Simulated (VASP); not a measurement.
# SrCo2P2 (I4/mmm) in VASP: single point with r2SCAN

Aim: the single point of SrCo2P2 with r2SCAN.

All numbers are computed with VASP 6.6.1; they aren't measurements. Logs are shortened: lines on timing, memory, paths and dates and some standing lists are left out, and cuts for length are marked.

**1. The cell of the first run**

Symmetry: I4/mmm, No. 139, tetragonal system. The conventional cell has a = 3.792 Å, b = 3.792 Å, c = 11.457 Å, α = 90.00°, β = 90.00°, γ = 90.00°. Sr (site symmetry 4/mmm) has 10 P at 3.21 to 3.97 Å and 8 Co at 3.43 Å and 4 Sr at 3.79 Å within 4.2 Å. Co (site symmetry -4m2) has 4 P at 2.19 Å and 4 Co at 2.68 Å within 2.9 Å. Within 2.9 Å of P (site symmetry 4mm) lie 4 Co at 2.19 Å.

**2. Single point, r2SCAN, collinear spin, ferromagnetic start**

File POSCAR:

```
SrCo2P2
1.0
   -1.8957934094      1.8957934094      5.7287475795
    1.8957934094     -1.8957934094      5.7287475795
    1.8957934094      1.8957934094     -5.7287475795
Sr Co P
1 2 2
Direct
    0.0000000000      0.0000000000      0.0000000000
    0.7500000000      0.2500000000      0.5000000000
    0.2500000000      0.7500000000      0.5000000000
    0.3461591365      0.3461591365      0.0000000000
    0.6538408635      0.6538408635      0.0000000000
```

File INCAR.step1:

```
ALGO = Normal ; EDIFF = 1E-4
ENCUT = 520 ; GGA = PE
ISMEAR = -1 ; ISPIN = 2
KPAR = 4 ; LASPH = True
LCHARG = False ; LMAXMIX = 4
LREAL = False ; LWAVE = True
MAGMOM = 0 2 2 0 0 ; NBANDS = 31
NELM = 150 ; PREC = Accurate
SIGMA = 0.05
```

File INCAR.step2:

```
ALGO = Normal ; EDIFF = 1E-6
ENCUT = 520 ; ISIF = 2
ISMEAR = -1 ; ISPIN = 2
ISTART = 1 ; KPAR = 4
LASPH = True ; LCHARG = False
LMAXMIX = 4 ; LMIXTAU = True
LORBIT = 11 ; LREAL = False
LWAVE = False ; MAGMOM = 0 2 2 0 0
METAGGA = R2SCAN ; NBANDS = 31
NELM = 150 ; PREC = Accurate
SIGMA = 0.05
```

File KPOINTS:

```
k-points
0
Gamma
  12 12 12
```

Potentials or basis: VASP PAW PBE potentials, release 64 (Sr_sv, Co, P).

Launch:

```bash
> cat potpaw_PBE.64/Sr_sv/POTCAR potpaw_PBE.64/Co/POTCAR potpaw_PBE.64/P/POTCAR > POTCAR
> cp INCAR.step1 INCAR
> mpirun -np 4 vasp_std > vasp.out
> cp INCAR.step2 INCAR
> mpirun -np 4 vasp_std > vasp.out
```

OUTCAR:

```text
EDIFF = 1E-6
   ENCUT = 520
   ISIF = 2
   ISMEAR = -1
   ISPIN = 2
   ISTART = 1
   LASPH = True
   LORBIT = 11
   LREAL = False
   METAGGA = R2SCAN
   NELM = 150
   PREC = Accurate

 ion  position               nearest neighbor table
   1  0.000  0.000  0.000-   5 3.21   5 3.21   5 3.21   4 3.21   5 3.21   4 3.21   4 3.21   4 3.21
                             2 3.43   3 3.43   2 3.43   3 3.43   2 3.43   2 3.43   3 3.43   3 3.43
   2  0.750  0.250  0.500-   4 2.19   5 2.19   4 2.19   5 2.19   3 2.68   3 2.68   3 2.68   3 2.68
                             1 3.43   1 3.43   1 3.43   1 3.43
   3  0.250  0.750  0.500-   4 2.19   5 2.19   4 2.19   5 2.19   2 2.68   2 2.68   2 2.68   2 2.68
                             1 3.43   1 3.43   1 3.43   1 3.43
   4  0.346  0.346  0.000-   2 2.19   3 2.19   3 2.19   2 2.19   1 3.21   1 3.21   1 3.21   1 3.21
                             1 3.97
   5  0.654  0.654  0.000-   3 2.19   2 2.19   2 2.19   3 2.19   1 3.21   1 3.21   1 3.21   1 3.21
                             1 3.97

  LATTYP: Found a body centered tetragonal cell.
 ALAT       =     3.7915868188
 C/A-ratio  =     3.0218206009

  Lattice vectors:

 A1 = (  -1.8957934094,   1.8957934094,   5.7287475795)
 A2 = (   1.8957934094,  -1.8957934094,   5.7287475795)
 A3 = (   1.8957934094,   1.8957934094,  -5.7287475795)

Analysis of symmetry for initial positions (statically):
=====================================================================
 Subroutine PRICEL returns:
 Original cell was already a primitive cell.

 Routine SETGRP: Setting up the symmetry group for a
 body centered tetragonal supercell.

 Subroutine GETGRP returns: Found 16 space group operations
 (whereof 16 operations were pure point group operations)
 out of a pool of 16 trial point group operations.

The static configuration has the point symmetry D_4h.

Analysis of symmetry for dynamics (positions and initial velocities):
=====================================================================
 Subroutine PRICEL returns:
 Original cell was already a primitive cell.

 Routine SETGRP: Setting up the symmetry group for a
 body centered tetragonal supercell.

 Subroutine GETGRP returns: Found 16 space group operations
 (whereof 16 operations were pure point group operations)
 out of a pool of 16 trial point group operations.

The dynamic configuration has the point symmetry D_4h.

Analysis of structural, dynamic, and magnetic symmetry:
=====================================================================
 Subroutine PRICEL returns:
 Original cell was already a primitive cell.

 Routine SETGRP: Setting up the symmetry group for a
 body centered tetragonal supercell.

 Subroutine GETGRP returns: Found 16 space group operations
 (whereof 16 operations were pure point group operations)
 out of a pool of 16 trial point group operations.

The overall configuration has the point symmetry D_4h.

 Subroutine INISYM returns: Found 16 space group operations
 (whereof 16 operations are pure point group operations),
 and found     1 'primitive' translations

----------------------------------------------------------------------------------------

                                     Primitive cell

  volume of cell :      82.3572

  direct lattice vectors                    reciprocal lattice vectors
    -1.895793409  1.895793409  5.728747580     0.000000000  0.263741818  0.087279112
     1.895793409 -1.895793409  5.728747580     0.263741818  0.000000000  0.087279112
     1.895793409  1.895793409 -5.728747580     0.263741818  0.263741818  0.000000000

  length of vectors
     6.325078192  6.325078192  6.325078192     0.277808189  0.277808189  0.372987256

  position of ions in fractional coordinates (direct lattice)
     0.000000000  0.000000000  0.000000000
     0.750000000  0.250000000  0.500000000
     0.250000000  0.750000000  0.500000000
     0.346159136  0.346159136  0.000000000
     0.653840864  0.653840864  0.000000000

  ion indices of the primitive-cell ions
   primitive index   ion index
                 1           1
                 2           2
                 3           3
                 4           4
                 5           5

[... 31 lines left out ...]
  0.250000  0.000000 -0.000000      8.000000
  0.333333 -0.000000  0.000000      8.000000
  0.416667  0.000000  0.000000      8.000000
[... 16 lines left out ...]
  0.500000  0.166667  0.000000     16.000000
 -0.416667  0.166667  0.000000     16.000000
 [... further k-points ...]
   k-points           NKPTS =    163   k-points in BZ     NKDIM =    163   number of bands    NBANDS=     31
   number of dos      NEDOS =    301   number of ions     NIONS =      5
   total plane-waves  NPLWV = 110592
   dimension x,y,z NGX =    48 NGY =   48 NGZ =   48
   dimension x,y,z NGXF=    96 NGYF=   96 NGZF=   96
   ions per type =               1   2   2
   NGX,Y,Z   is equivalent  to a cutoff of  12.62, 12.62, 12.62 a.u.
   NGXF,Y,Z  is equivalent  to a cutoff of  25.23, 25.23, 25.23 a.u.
 SYSTEM =  unknown system
   PREC   = accura    normal or accurate (medium, high low for compatibility)
   ISTART =      1    job   : 0-new  1-cont  2-samecut
   ICHARG =      0    charge: 1-file 2-atom 10-const
   ISPIN  =      2    spin polarized calculation?
   LNONCOLLINEAR =      F non collinear calculations
   LSORBIT =      F    spin-orbit coupling
   LASPH  =      T    aspherical Exc in radial PAW
   ENCUT  =  520.0 eV  38.22 Ry    6.18 a.u.  11.76 11.76 11.76*2*pi/ulx,y,z
   NELM   =    150;   NELMIN=  2; NELMDL=  0     # of ELM steps
   EDIFF  = 0.1E-05   stopping-criterion for ELM
   LREAL  =      F    real-space projection
   EDIFFG = 0.1E-04   stopping-criterion for IOM
   NSW    =      0    number of steps for IOM
   IBRION =     -1    ionic relax: 0-MD 1-quasi-New 2-CG
   NFREE  =      0    steps in history (QN), initial steepest desc. (CG)
   ISIF   =      2    stress and relaxation
   ISYM   =      2    0-nonsym 1-usesym 2-fastsym
   POTIM  = 0.5000    time-step for ionic-motion
   TEBEG  =    0.0;   TEEND  =   0.0 temperature during run
   PSTRESS=    0.0 pullay stress
   NELECT =      38.0000    total number of electrons
   NUPDOWN=      -1.0000    fix difference up-down
   EMIN   =  10.00;   EMAX   =-10.00  energy-range for DOS
   EFERMI =   0.00;   METHOD = LEGACY
   ISMEAR =    -1;   SIGMA  =   0.05  broadening in eV -4-tet -1-fermi 0-gaus
   EFERMI_NEDOS =   21; number of points for ismear=-14 and -15
   IALGO  =     38    algorithm
   IMIX   =      4    mixing-type and parameters
     AMIX     =   0.40;   BMIX     =  1.00
     AMIX_MAG =   1.60;   BMIX_MAG =  1.00
  volume/ion in A,a.u.               =      16.47       111.15
  Fermi-wavevector in a.u.,A,eV,Ry     =   1.265034  2.390567 21.773547  1.600311
  Thomas-Fermi vector in A             =   2.398308
   LORBIT       =     11    0 simple, 1 ext, 2 COOP (PROOUT), +10 PAW based schemes
   METAGGA = R2SCAN    functional components
   LHFCALC =     F    Hartree Fock is set to
   AEXX    =    0.0000 exact exchange contribution
   IVDW    =     0    specifies the selected vdW correction
   LEPSILON=     F    determine dielectric tensor
   LRPA    =     F    only Hartree local field effects (RPA)
 spin polarized calculation
  energy-cutoff  :      520.00
  volume of cell :       82.36
 maximum number of plane-waves:      2234
   NGX = 23   NGY = 23   NGZ = 23

 number of electron      38.0000000 magnetization       1.1263844

 Free energy of the ion-electron system (eV)
  ---------------------------------------------------
  ext. energy  EPLUGINS =         0.00000000
  ---------------------------------------------------
  free energy    TOTEN  =       -63.81325600 eV

  energy without entropy =      -63.79363442  energy(sigma->0) =      -63.80344521

 E-fermi :   7.3373     XC(G=0): -11.6295

 val. band max:        7.3359013815   @ k =  -0.3333   0.3333   0.2500
 cond. band min:       7.3395411291   @ k =   0.4167   0.1667   0.0833
 fundamental gap:      0.0036397477
 Fermi energy:         7.3372905200

 spin component 1

 k-point     1 :       0.0000    0.0000    0.0000
  band No.  band energies     occupation
      1     -29.5500      1.00000
      2     -11.0116      1.00000
      3     -10.8855      1.00000
      4     -10.8855      1.00000
      5      -6.1426      1.00000
      6      -3.6986      1.00000
[... 805 lines left out ...]
     30      14.9631      0.00000
     31      16.1528      0.00000

 [... further k-points ...]

 spin component 2

 k-point     1 :       0.0000    0.0000    0.0000
  band No.  band energies     occupation
      1     -29.5471      1.00000
      2     -11.0124      1.00000
      3     -10.8792      1.00000
      4     -10.8792      1.00000
      5      -6.1842      1.00000
      6      -3.6771      1.00000
[... 805 lines left out ...]
     30      15.0559      0.00000
     31      16.2200      0.00000

 [... further k-points ...]

------------------------ aborting loop because EDIFF is reached ----------------------------------------

  FORCE on cell =-STRESS in cart. coord.  units (eV):
  Direction    XX          YY          ZZ          XY          YZ          ZX
  --------------------------------------------------------------------------------------
  -------------------------------------------------------------------------------------
  Total        0.0509689      0.0509689      0.0103738      0.0000000     -0.0000000      0.0000000
  in kB        0.9915492      0.9915492      0.2018121      0.0000000     -0.0000000      0.0000000
  external PRESSURE =       0.7283035 kB  Pullay stress =       0.0000000 kB

 VOLUME and BASIS-vectors are now :
 -----------------------------------------------------------------------------
  energy-cutoff  :      520.00
  volume of cell :       82.36
      direct lattice vectors                 reciprocal lattice vectors
    -1.895793409  1.895793409  5.728747580     0.000000000  0.263741818  0.087279112
     1.895793409 -1.895793409  5.728747580     0.263741818  0.000000000  0.087279112
     1.895793409  1.895793409 -5.728747580     0.263741818  0.263741818  0.000000000

 POSITION                                       TOTAL-FORCE (eV/Angst)
 -----------------------------------------------------------------------------------
      0.00000      0.00000      0.00000         0.000000      0.000000      0.000000
     -0.00000      1.89579      2.86437         0.000000      0.000000      0.000000
      1.89579     -0.00000      2.86437         0.000000      0.000000      0.000000
      0.00000      0.00000      3.96612        -0.000000     -0.000000     -0.015153
      0.00000      0.00000      7.49138        -0.000000     -0.000000      0.015153
 -----------------------------------------------------------------------------------
    total drift:                                0.000000     -0.000000      0.000000

  FREE ENERGIE OF THE ION-ELECTRON SYSTEM (eV)
  ---------------------------------------------------
  free  energy   TOTEN  =       -63.8132560045 eV

  energy  without entropy=      -63.7936344175  energy(sigma->0) =      -63.80344521

 total charge

# of ion       s       p       d       tot
------------------------------------------
    1        2.005   5.875   0.233   8.113
    2        0.483   0.621   7.508   8.612
    3        0.483   0.621   7.508   8.612
    4        1.019   1.506   0.000   2.525
    5        1.019   1.506   0.000   2.525
--------------------------------------------------
tot          5.010  10.128  15.249  30.386

 magnetization (x)

# of ion       s       p       d       tot
------------------------------------------
    1        0.000   0.001   0.003   0.004
    2        0.010  -0.005   0.569   0.574
    3        0.010  -0.005   0.569   0.574
    4        0.003   0.008   0.000   0.011
    5        0.003   0.008   0.000   0.011
--------------------------------------------------
tot          0.027   0.006   1.141   1.174
```

Run time: 18 min. Hardware: 4 MPI ranks of Intel Xeon Platinum 8488C (Sapphire Rapids), shared host; peak memory 0.92 GiB.

What came out:

```yaml
Free_energy: -63.8133 eV
Pressure: 0.1 GPa
Largest_force: 0.015 eV/Å
Net_moment: 1.13 μB per cell
Site_moments: Sr +0.00; Co +0.57; P +0.01 μB
Valence_electrons_inside_the_program's_atomic_spheres: Sr 8.11; Co 8.61; P 2.52
```

Forces in eV/Å, atoms in the order of the input:
```
Sr   0.000  0.000  0.000
Co   0.000  0.000  0.000
Co   0.000  0.000  0.000
P    0.000  0.000 -0.015
P    0.000  0.000  0.015
```

Caveat: the PAW data sets were made with another functional, which shifts forces and pressure a little.
